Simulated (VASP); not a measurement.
# Settings for PbTe: relaxation of the cell

PbTe, Fm-3m (no. 225), 2 atoms in the cell. PBE0; PAW potentials Pb_d, Te (PBE set). VASP 6.6.1. The cell is changed on purpose: volume scaled by 1.03.

Wanted: cell volume within 0.05 %; lattice lengths within 0.03 %; shortest distances from each atom, periodic images included within 0.002 Å.

What the run is for: cell; Accuracy asked: tight.

The series start from Plane-wave cutoff (eV): 360; k-point mesh: 4 × 4 × 4; Relaxation passes: 2; Ionic threshold (EDIFFG): -0.005; FFT grid for exact exchange (PRECFOCK): Normal. Each series keeps the choices made before it, and each single choice may use up half of a tolerance. Times cover all steps of a run.

## Plane-wave cutoff (eV)

| Plane-wave cutoff (eV) | Cell volume (Å³) | Lattice lengths, largest deviation against the largest value | Shortest distances from each atom, periodic images included, largest deviation (Å) | Time (s) |
|---|---|---|---|---|
| 240 | 68.18 | 0.3 % | 0.0097 | 107 |
| 310 | 68.31 | 0.24 % | 0.0077 | 89 |
| 360 | 68.58 | 0.11 % | 0.0034 | 136 |
| 430 | 68.85 | 0.028 % | 0.0009 | 121 |
| 540 (reference) | 68.8 | 0 % | 0.0000 | 245 |

Chosen: 540; the next looser run is off by more than half of the tolerance, so convergence isn't shown beyond this value.

## k-point mesh

| k-point mesh | Cell volume (Å³) | Lattice lengths, largest deviation against the largest value | Shortest distances from each atom, periodic images included, largest deviation (Å) | Time (s) |
|---|---|---|---|---|
| 2 × 2 × 2 | 78.51 | 4.4 % | 0.1440 | 39 |
| 4 × 4 × 4 | 68.8 | 0.072 % | 0.0023 | 245 |
| 6 × 6 × 6 (reference) | 68.94 | 0 % | 0.0000 | 1538 |

Chosen: 6 × 6 × 6; the next looser run is off by more than half of the tolerance, so convergence isn't shown beyond this value.

## Relaxation passes

| Relaxation passes | Cell volume (Å³) | Lattice lengths, largest deviation against the largest value | Shortest distances from each atom, periodic images included, largest deviation (Å) | Time (s) |
|---|---|---|---|---|
| 1 | 68.94 | 0 % | 0.0000 | 1622 |
| 2 (reference) | 68.94 | 0 % | 0.0000 | 1538 |

Chosen: 1, the loosest value from which every tighter one stays within half of the tolerance.

## Ionic threshold (EDIFFG)

| Ionic threshold (EDIFFG) | Cell volume (Å³) | Lattice lengths, largest deviation against the largest value | Shortest distances from each atom, periodic images included, largest deviation (Å) | Time (s) |
|---|---|---|---|---|
| -0.05 | 68.77 | 0.082 % | 0.0027 | 1058 |
| -0.02 | 68.94 | 0 % | 0.0000 | 1569 |
| -0.01 | 68.94 | 0 % | 0.0000 | 1453 |
| -0.005 | 68.94 | 0 % | 0.0000 | 1622 |
| -0.002 (reference) | 68.94 | 0 % | 0.0000 | 1379 |

Chosen: -0.02.

## All choices together

| Input | Cell volume (Å³) | Lattice lengths, largest deviation against the largest value | Shortest distances from each atom, periodic images included, largest deviation (Å) | Time (s) |
|---|---|---|---|---|
| the program's defaults (naive) | 67.68 | 0.62 % | 0.0200 | 91 |
| chosen settings | 68.94 | 0 % | 0.0000 | 1569 |
| reference settings throughout | 68.94 | 0 % | 0.0000 | 1660 |

The chosen settings stay within the tolerance of the reference run, but the reference itself isn't shown to be converged in: Plane-wave cutoff (eV), k-point mesh.

Values of the reference run: Lattice lengths: 4.603, 4.603, 4.603 Å; Shortest distances from each atom, periodic images included: 3.255, 3.255, 3.255, 3.255, 3.255, 3.255, 3.255, 3.255 Å.

## The input

INCAR.step1:
```
ALGO = Normal
EDIFF = 1E-5
EDIFFG = -0.02
EFERMI = MIDGAP
ENCUT = 540
GGA = PE
GGA_COMPAT = False
ISIF = 2
ISMEAR = 0
KPAR = 8
LASPH = True
LCHARG = False
LREAL = False
LWAVE = True
NELM = 120
PREC = Accurate
SIGMA = 0.03
```

INCAR.step2, as INCAR.step1 but for:
```
- EDIFF = 1E-5
- ISIF = 2
+ AEXX = 0.25
+ EDIFF = 1E-7
+ IBRION = 2
+ ISIF = 3
+ LHFCALC = True
+ NELMIN = 4
+ NSW = 80
+ PRECFOCK = Normal
```

INCAR.step3, as INCAR.step2 but for:
```
- EDIFFG = -0.02
- IBRION = 2
- ISIF = 3
- LWAVE = True
- NELMIN = 4
- NSW = 80
+ ISIF = 2
+ LWAVE = False
```

KPOINTS:
```
Automatic mesh
0
Gamma
  6 6 6
  0 0 0
```

POSCAR.step1:
```
TePb
1.0
    0.0000000000      3.2629921796      3.2629921796
    3.2629921796      0.0000000000      3.2629921796
    3.2629921796      3.2629921796      0.0000000000
Pb Te
1 1
Direct
    0.0000000000      0.0000000000      0.0000000000
    0.5000000000      0.5000000000      0.5000000000
```

Commands (each step's output is kept before the next begins):
```
cat potpaw_PBE.64/Pb_d/POTCAR potpaw_PBE.64/Te/POTCAR > POTCAR
cp INCAR.step1 INCAR
cp POSCAR.step1 POSCAR
mpirun -np 8 vasp_std > vasp.out
cp INCAR.step2 INCAR
mpirun -np 8 vasp_std > vasp.out
cp CONTCAR POSCAR
cp INCAR.step3 INCAR
mpirun -np 8 vasp_std > vasp.out
```

The chosen input took VASP 6.6.1 1569 s on 8 cores (Intel Xeon 6975P-C (Granite Rapids)), a shared host.
